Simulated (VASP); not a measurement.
A run of VASP 6.6.1:

The input INCAR:

```
SYSTEM = Li
PREC = Accurate
ENCUT = 520
EDIFF = 1E-6
ISMEAR = -1
SIGMA = 0.05
LREAL = .False.
LASPH = .True.
NELM = 60
ALGO = Fast
ISIF = 2
LWAVE = .False.
LCHARG = .False.
GGA = PE
IVDW = 12
NBANDS = 8
```

KPOINTS

```
regular mesh
0
Gamma
  11 11 11
  0 0 0
```

Contents of POSCAR:

```
Li
1.0
   -1.6619264820      1.6619264820      1.6619264820
    1.6619264820     -1.6619264820      1.6619264820
    1.6619264820      1.6619264820     -1.6619264820
Li
1
Direct
    0.0000000000      0.0000000000      0.0000000000
```

Potentials or basis: VASP PAW PBE potentials, release 64 (Li_sv).

Run with:

```sh
$ cat potpaw_PBE.64/Li_sv/POTCAR > POTCAR
$ mpirun -np 1 vasp_std > vasp.out
```

Hardware: 1 thread of AMD EPYC 9R45 (Zen 5) (shared host).

Estimate the wall time of this run.

Wall time 9.1 s on 1 thread of AMD EPYC 9R45 (Zen 5), with other jobs on the host, peak memory 0.1 GiB. Counts: scf iterations 11, k points 56.
